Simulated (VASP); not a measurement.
**Al2O3 (Corundum): convergence with the smearing and k-mesh**

A convergence test on Al2O3 (Corundum): the smearing and k-mesh. The series runs use r2SCAN. The smearing tried: ISMEAR = 0, SIGMA = 0.01; ISMEAR = 0, SIGMA = 0.05; ISMEAR = 0, SIGMA = 0.1; ISMEAR = 0, SIGMA = 0.2; ISMEAR = 0, SIGMA = 0.5; ISMEAR = 2, SIGMA = 0.01; ISMEAR = 2, SIGMA = 0.05; ISMEAR = 2, SIGMA = 0.1; ISMEAR = 2, SIGMA = 0.2; ISMEAR = 2, SIGMA = 0.5; ISMEAR = -5. The k-mesh tried: 2 2 2; 3 3 3; 4 4 4; 5 5 5; 7 7 7; 8 8 8; 10 10 10. The start is a cell from a database of measured crystal structures.

Method: r2SCAN; plane waves and PAW (Al, O), in VASP 6.6.1.

This is a report of a sequence of runs, with most program output left out.

## 1. Starting point

It takes space group R-3c (No. 167, trigonal). The conventional cell has a = 4.760 Å, b = 4.760 Å, c = 12.996 Å, α = 90.00°, β = 90.00°, γ = 120.00°. Nearest to Al lie 6 O at 1.85 to 1.97 Å. Nearest to O lie 4 Al at 1.85 to 1.97 Å. Farther neighbours and most contacts between anions are not listed.

Structure file:

```cif
data_structure
_symmetry_space_group_name_H-M 'P 1'
_symmetry_Int_Tables_number 1
_cell_length_a 5.1302
_cell_length_b 5.1302
_cell_length_c 5.1302
_cell_angle_alpha 55.287
_cell_angle_beta 55.287
_cell_angle_gamma 55.287
_cell_volume 85.02
loop_
_atom_site_label
_atom_site_type_symbol
_atom_site_fract_x
_atom_site_fract_y
_atom_site_fract_z
_atom_site_occupancy
Al1 Al 0.35216 0.35216 0.35216 1
Al2 Al 0.14784 0.14784 0.14784 1
Al3 Al 0.64784 0.64784 0.64784 1
Al4 Al 0.85216 0.85216 0.85216 1
O5 O 0.55668 0.94332 0.25000 1
O6 O 0.25000 0.55668 0.94332 1
O7 O 0.94332 0.25000 0.55668 1
O8 O 0.44332 0.05668 0.75000 1
O9 O 0.75000 0.44332 0.05668 1
O10 O 0.05668 0.75000 0.44332 1
```

## 2. Smearing: ISMEAR = 0, SIGMA = 0.01

With a gap, smearing should do nothing until its tail reaches across the gap. r2SCAN adds the kinetic-energy density, costs more than a GGA and is run with LASPH.

Input file INCAR:

```
SYSTEM = Al2O3
PREC = Accurate
ENCUT = 520
EDIFF = 1E-06
NELM = 100
ISMEAR = 0
SIGMA = 0.01
LREAL = .FALSE.
ALGO = Normal
METAGGA = R2SCAN
LASPH = .TRUE.
NBANDS = 34
LORBIT = 11
LWAVE = .FALSE.
LCHARG = .FALSE.
KPAR = 8
ISIF = 2
```

Input file POSCAR:

```
Al2O3
1.0
    2.3802500000      1.3742379782      4.3318666667
   -2.3802500000      1.3742379782      4.3318666667
    0.0000000000     -2.7484759565      4.3318666667
Al O
4 6
Direct
    0.3521600000      0.3521600000      0.3521600000
    0.1478400000      0.1478400000      0.1478400000
    0.6478400000      0.6478400000      0.6478400000
    0.8521600000      0.8521600000      0.8521600000
    0.5566800000      0.9433200000      0.2500000000
    0.2500000000      0.5566800000      0.9433200000
    0.9433200000      0.2500000000      0.5566800000
    0.4433200000      0.0566800000      0.7500000000
    0.7500000000      0.4433200000      0.0566800000
    0.0566800000      0.7500000000      0.4433200000
```

Input file KPOINTS:

```
Automatic mesh
0
Gamma
5 5 5
0 0 0
```

PAW data sets: Al and O (PBE family, release 64).

Started as:

```bash
> mpirun -np 8 vasp_std
```

Elapsed: 43 s, on 8 MPI ranks of Intel Xeon Platinum 8259CL at 2.50GHz (Skylake/Cascade Lake), shared host; peak memory 2.2 GiB; 5.4 min of CPU time.

The gap is read on the k-mesh alone, so it is an upper bound where the band edges lie off the mesh. The PAW data sets were made with PBE, which is usual practice but a small mismatch for other functionals.

This step gave:

```yaml
scf_cycles: 14
electrons: 48
bands: 34
irreducible_k_points: 19
symmetry_operations: 12
free_energy_toten: -96.2686 eV
fermi_energy: 5.818 eV
pressure: -0.6928 GPa
metallic: no
valence_top_at_k: 0, 0, 0
conduction_bottom_at_k: 0, 0, 0
least_direct_gap_at_k: 0, 0, 0
gap_on_the_k_mesh: 7.132 eV
least_direct_gap_on_the_k_mesh: 7.132 eV
```

The series starts at -9.6269 eV an atom and -0.69 GPa, after 14 cycles in 43 s. The entropy term T·S comes to 0.00 meV an atom in size.

## 3. Smearing: ISMEAR = 0, SIGMA = 0.05

Edit INCAR of step 2 so:

```diff
@@ -6,3 +6,3 @@
 ISMEAR = 0
-SIGMA = 0.01
+SIGMA = 0.05
 LREAL = .FALSE.
```

POSCAR is that of step 2.

KPOINTS is that of step 2.

Started as:

```bash
> mpirun -np 8 vasp_std
```

Run time: 44 s. Hardware: 8 MPI ranks; peak memory 2.3 GiB.

Against the run before the energy at zero width stays within 0.01 meV an atom and the pressure within 0.01 GPa, after 14 cycles in 44 s. The entropy term T·S comes to 0.00 meV an atom in size.

## 4. Smearing: ISMEAR = 0, SIGMA = 0.1

Edit INCAR of step 3 so:

```diff
@@ -6,3 +6,3 @@
 ISMEAR = 0
-SIGMA = 0.05
+SIGMA = 0.1
 LREAL = .FALSE.
```

POSCAR is that of step 3.

KPOINTS is that of step 3.

Started as:

```bash
> mpirun -np 8 vasp_std
```

Run time: 44 s. Hardware: 8 MPI ranks; peak memory 2.3 GiB; 5.4 min of CPU time.

Against the run before the energy at zero width stays within 0.01 meV an atom and the pressure within 0.01 GPa, after 14 cycles in 44 s. The entropy term T·S comes to 0.00 meV an atom in size.

## 5. Smearing: ISMEAR = 0, SIGMA = 0.2

Edit INCAR of step 4 so:

```diff
@@ -6,3 +6,3 @@
 ISMEAR = 0
-SIGMA = 0.1
+SIGMA = 0.2
 LREAL = .FALSE.
```

POSCAR is that of step 4.

KPOINTS is that of step 4.

Started as:

```bash
> mpirun -np 8 vasp_std
```

Elapsed: 44 s, on 8 MPI ranks; peak memory 2.2 GiB; 5.5 min of CPU time.

Against the run before the energy at zero width stays within 0.01 meV an atom and the pressure within 0.01 GPa, after 14 cycles in 44 s. The entropy term T·S comes to 0.00 meV an atom in size.

## 6. Smearing: ISMEAR = 0, SIGMA = 0.5

Edit INCAR of step 5 so:

```diff
@@ -6,3 +6,3 @@
 ISMEAR = 0
-SIGMA = 0.2
+SIGMA = 0.5
 LREAL = .FALSE.
```

POSCAR is that of step 5.

KPOINTS is that of step 5.

Started as:

```bash
> mpirun -np 8 vasp_std
```

Elapsed: 46 s, on 8 MPI ranks; peak memory 2.2 GiB; 5.7 min of CPU time.

Against the run before the energy at zero width stays within 0.01 meV an atom and the pressure within 0.01 GPa, after 14 cycles in 46 s. The entropy term T·S comes to 0.00 meV an atom in size.

## 7. Smearing: ISMEAR = 2, SIGMA = 0.01

Edit INCAR of step 6 so:

```diff
@@ -5,4 +5,4 @@
 NELM = 100
-ISMEAR = 0
-SIGMA = 0.5
+ISMEAR = 2
+SIGMA = 0.01
 LREAL = .FALSE.
```

POSCAR is that of step 6.

KPOINTS is that of step 6.

Started as:

```bash
> mpirun -np 8 vasp_std
```

The job ended after 47 s (8 MPI ranks; peak memory 2.2 GiB; 5.8 min of CPU time).

Methfessel-Paxton smearing is not meant for a cell with a gap.

Against the first of the series the energy at zero width stays within 0.01 meV an atom and the pressure within 0.01 GPa, after 14 cycles in 47 s. The entropy term T·S comes to 0.00 meV an atom in size.

## 8. Smearing: ISMEAR = 2, SIGMA = 0.05

Edit INCAR of step 7 so:

```diff
@@ -6,3 +6,3 @@
 ISMEAR = 2
-SIGMA = 0.01
+SIGMA = 0.05
 LREAL = .FALSE.
```

POSCAR is that of step 7.

KPOINTS is that of step 7.

Started as:

```bash
> mpirun -np 8 vasp_std
```

The job ended after 47 s (8 MPI ranks; peak memory 2.3 GiB; 5.8 min of CPU time).

Against the run before the energy at zero width stays within 0.01 meV an atom and the pressure within 0.01 GPa, after 14 cycles in 47 s. The entropy term T·S comes to 0.00 meV an atom in size.

## 9. Smearing: ISMEAR = 2, SIGMA = 0.1

Edit INCAR of step 8 so:

```diff
@@ -6,3 +6,3 @@
 ISMEAR = 2
-SIGMA = 0.05
+SIGMA = 0.1
 LREAL = .FALSE.
```

POSCAR is that of step 8.

KPOINTS is that of step 8.

Started as:

```bash
> mpirun -np 8 vasp_std
```

The job ended after 47 s (8 MPI ranks; peak memory 2.2 GiB).

Against the run before the energy at zero width stays within 0.01 meV an atom; the pressure moves by -0.01 GPa, after 14 cycles in 47 s. The entropy term T·S comes to 0.16 meV an atom in size.

## 10. Smearing: ISMEAR = 2, SIGMA = 0.2

Edit INCAR of step 9 so:

```diff
@@ -6,3 +6,3 @@
 ISMEAR = 2
-SIGMA = 0.1
+SIGMA = 0.2
 LREAL = .FALSE.
```

POSCAR is that of step 9.

KPOINTS is that of step 9.

Started as:

```bash
> mpirun -np 8 vasp_std
```

The job ended after 47 s (8 MPI ranks; peak memory 2.2 GiB; 5.7 min of CPU time).

Against the run before the energy at zero width moves by +0.05 meV an atom while the pressure stays within 0.01 GPa, after 14 cycles in 47 s. The entropy term T·S comes to 0.34 meV an atom in size.

## 11. Smearing: ISMEAR = 2, SIGMA = 0.5

Edit INCAR of step 10 so:

```diff
@@ -6,3 +6,3 @@
 ISMEAR = 2
-SIGMA = 0.2
+SIGMA = 0.5
 LREAL = .FALSE.
```

POSCAR is that of step 10.

KPOINTS is that of step 10.

Started as:

```bash
> mpirun -np 8 vasp_std
```

It took 48 s on 8 MPI ranks; peak memory 2.2 GiB.

Against the run before the energy at zero width moves by +1.04 meV an atom and the pressure by -0.10 GPa, after 14 cycles in 48 s. The entropy term T·S comes to 6.02 meV an atom in size.

## 12. Smearing: ISMEAR = -5

Edit INCAR of step 11 so:

```diff
@@ -5,4 +5,4 @@
 NELM = 100
-ISMEAR = 2
-SIGMA = 0.5
+ISMEAR = -5
+SIGMA = 0.05
 LREAL = .FALSE.
```

POSCAR is that of step 11.

KPOINTS is that of step 11.

Started as:

```bash
> mpirun -np 8 vasp_std
```

Wall time 48 s (8 MPI ranks); peak memory 2.2 GiB.

Against the first of the series the energy at zero width stays within 0.01 meV an atom and the pressure within 0.01 GPa, after 14 cycles in 48 s.

## 13. The smearing series as a table

This step: convergence of r2SCAN results with the smearing; plane waves and PAW (VASP 6.6.1).

Derived from the runs above.

Differences are taken from the run with ISMEAR = 0, SIGMA = 0.01. Results of the series, by row:

| setting | status | energy less the reference (meV/atom) | pressure (GPa) | largest force difference (meV/Å) | gap (eV) | SCF cycles | wall time (s) |
| --- | --- | --- | --- | --- | --- | --- | --- |
| ISMEAR = 0, SIGMA = 0.01 | converged | 0 | -0.6928 | 0 | 7.132 | 14 | 43 |
| ISMEAR = 0, SIGMA = 0.05 | converged | 0 | -0.6928 | 0 | 7.132 | 14 | 44 |
| ISMEAR = 0, SIGMA = 0.1 | converged | 0 | -0.6928 | 0 | 7.132 | 14 | 44 |
| ISMEAR = 0, SIGMA = 0.2 | converged | 0 | -0.6928 | 0 | 7.132 | 14 | 44 |
| ISMEAR = 0, SIGMA = 0.5 | converged | 0 | -0.6928 | 0 | 7.132 | 14 | 46 |
| ISMEAR = 2, SIGMA = 0.01 | converged | 0 | -0.6928 | 0 | 7.132 | 14 | 47 |
| ISMEAR = 2, SIGMA = 0.05 | converged | 0.001898 | -0.6925 | 0.24 | 7.132 | 14 | 47 |
| ISMEAR = 2, SIGMA = 0.1 | converged | 0.003321 | -0.7015 | 7.402 | 7.133 | 14 | 47 |
| ISMEAR = 2, SIGMA = 0.2 | converged | 0.05122 | -0.7016 | 2.179 | 7.132 | 14 | 47 |
| ISMEAR = 2, SIGMA = 0.5 | converged | 1.096 | -0.801 | 11.53 | 7.134 | 14 | 48 |
| ISMEAR = -5 | converged | 0 | -0.6928 | 0 | 7.132 | 14 | 48 |

## 14. K-mesh: 2 2 2

This step: r2SCAN; plane waves and PAW (Al, O) (VASP 6.6.1).

The sum over the zone converges with the mesh, fast for insulators and slowly for metals.

Edit INCAR of step 12 so:

```diff
@@ -5,3 +5,3 @@
 NELM = 100
-ISMEAR = -5
+ISMEAR = -1
 SIGMA = 0.05
@@ -15,3 +15,3 @@
 LCHARG = .FALSE.
-KPAR = 8
+NCORE = 8
 ISIF = 2
```

POSCAR is that of step 12.

Input file KPOINTS:

```
Automatic mesh
0
Gamma
2 2 2
0 0 0
```

Started as:

```bash
> mpirun -np 8 vasp_std
```

The job ended after 13 s (8 MPI ranks; peak memory 1 GiB; 96 s of CPU time).

This step gave:

```yaml
irreducible_k_points: 4
free_energy_toten: -96.2205 eV
fermi_energy: 6.922 eV
pressure: -0.7696 GPa
gap_on_the_k_mesh: 7.129 eV
least_direct_gap_on_the_k_mesh: 7.129 eV
```

The series starts at -9.6221 eV an atom and -0.77 GPa, after 14 cycles in 13 s.

## 15. K-mesh: 3 3 3

Edit INCAR of step 14 so:

```diff
@@ -15,3 +15,4 @@
 LCHARG = .FALSE.
-NCORE = 8
+KPAR = 2
+NCORE = 4
 ISIF = 2
```

POSCAR is that of step 14.

Input file KPOINTS:

```
Automatic mesh
0
Gamma
3 3 3
0 0 0
```

Started as:

```bash
> mpirun -np 8 vasp_std
```

Wall time 18 s (8 MPI ranks); peak memory 1.3 GiB.

Against the run before the energy moves by -4.63 meV an atom and the pressure by +0.07 GPa, after 14 cycles in 18 s.

## 16. K-mesh: 4 4 4

Edit INCAR of step 15 so:

```diff
@@ -15,4 +15,3 @@
 LCHARG = .FALSE.
-KPAR = 2
-NCORE = 4
+KPAR = 8
 ISIF = 2
```

POSCAR is that of step 15.

Input file KPOINTS:

```
Automatic mesh
0
Gamma
4 4 4
0 0 0
```

Started as:

```bash
> mpirun -np 8 vasp_std
```

Elapsed: 38 s, on 8 MPI ranks; peak memory 2.2 GiB.

Against the run before the energy moves by -0.16 meV an atom and the pressure by +0.01 GPa, after 14 cycles in 38 s.

## 17. K-mesh: 5 5 5

INCAR is that of step 16.

POSCAR is that of step 16.

Input file KPOINTS:

```
Automatic mesh
0
Gamma
5 5 5
0 0 0
```

Started as:

```bash
> mpirun -np 8 vasp_std
```

Wall time 46 s (8 MPI ranks); peak memory 2.2 GiB; 5.7 min of CPU time.

Against the run before the energy moves by -0.02 meV an atom while the pressure stays within 0.01 GPa, after 14 cycles in 46 s.

## 18. K-mesh: 7 7 7

INCAR is that of step 17.

POSCAR is that of step 17.

Input file KPOINTS:

```
Automatic mesh
0
Gamma
7 7 7
0 0 0
```

Started as:

```bash
> mpirun -np 8 vasp_std
```

Elapsed: 74 s, on 8 MPI ranks; peak memory 2.5 GiB; 9.7 min of CPU time.

Against the run before the energy moves by +0.01 meV an atom while the pressure stays within 0.01 GPa, after 14 cycles in 74 s.

## 19. K-mesh: 8 8 8

INCAR is that of step 18.

POSCAR is that of step 18.

Input file KPOINTS:

```
Automatic mesh
0
Gamma
8 8 8
0 0 0
```

Started as:

```bash
> mpirun -np 8 vasp_std
```

Run time: 1.8 min. Hardware: 8 MPI ranks; peak memory 2.8 GiB.

Against the run before the energy moves by -0.01 meV an atom while the pressure stays within 0.01 GPa, after 14 cycles in 1.8 min.

## 20. K-mesh: 10 10 10

INCAR is that of step 19.

POSCAR is that of step 19.

Input file KPOINTS:

```
Automatic mesh
0
Gamma
10 10 10
0 0 0
```

Started as:

```bash
> mpirun -np 8 vasp_std
```

The job ended after 3 min (8 MPI ranks; peak memory 3.3 GiB).

Against the run before the energy stays within 0.01 meV an atom and the pressure within 0.01 GPa, after 14 cycles in 3 min.

## 21. The k-mesh series as a table

This step: convergence of r2SCAN results with the mesh; plane waves and PAW (VASP 6.6.1).

Derived from the runs above.

Differences are taken from the run with 10 10 10. Results of the series, by row:

| setting | status | energy less the reference (meV/atom) | pressure (GPa) | largest force difference (meV/Å) | gap (eV) | SCF cycles | wall time (s) |
| --- | --- | --- | --- | --- | --- | --- | --- |
| 2 2 2 | converged | 4.804 | -0.7696 | 28.43 | 7.129 | 14 | 13.2 |
| 3 3 3 | converged | 0.174 | -0.7 | 0.623 | 7.132 | 14 | 17.8 |
| 4 4 4 | converged | 0.01588 | -0.6937 | 0.076 | 7.132 | 14 | 38 |
| 5 5 5 | converged | -0.002856 | -0.6928 | 0.031 | 7.132 | 14 | 46 |
| 7 7 7 | converged | 0.005251 | -0.6935 | 0.006 | 7.132 | 14 | 74 |
| 8 8 8 | converged | -5.73e-4 | -0.693 | 0.011 | 7.132 | 14 | 107 |
| 10 10 10 | converged | 0 | -0.6931 | 0 | 7.132 | 14 | 180 |

## 22. Outcome

```
spread of the pressure over the smearing                               : 0.108 GPa
spread of the energy over the smearing                                 : 1.10 meV/atom
k-mesh from which the energy stays within 10 meV/atom of the reference : 2 2 2
k-mesh from which the energy stays within 1 meV/atom of the reference  : 3 3 3
k-mesh from which the pressure stays within 0.2 GPa of the reference   : 2 2 2
spread of the pressure over the k-mesh                                 : 0.0768 GPa
spread of the energy over the k-mesh                                   : 4.81 meV/atom
```

The usual rule keeps the entropy term T·S under 1 meV an atom, which holds up to a width of 0.5 eV for Gaussian and 0.2 eV for second-order Methfessel-Paxton. Farthest in energy from the narrowest smearing lies ISMEAR = 2, SIGMA = 0.5 (+1.1 meV an atom, -0.11 GPa, 11.5 meV/Å in forces). Methfessel-Paxton smearing is made for metals and can give negative occupations at band edges. From 3 3 3 on, the energy stays within 1 meV an atom of the reference, at 9.9 % of its time. The pressure holds within 0.2 GPa from 2 2 2 on. Differences are taken from the run with 10 10 10, which is itself not the exact limit.

[Lines on the potential files, build, host, timing and source positions are cut from VASP's logs without a mark.]

[Logs are printed without paths, hosts, clocks, repeated set-up lines and the standing remarks that a program may print on its own settings, such as how far it seeks lower states.]

[Hosts, paths, dates, database ids (printed as entryN), source tags and the programs' standing remarks are cut or masked in the printed files.]

[A measured line is paired with the nearest computed mode of its activity, which favours agreement.]

[In band tables of VASP the shares of atoms and orbitals are scaled to a sum of 1 inside the atoms' spheres.]
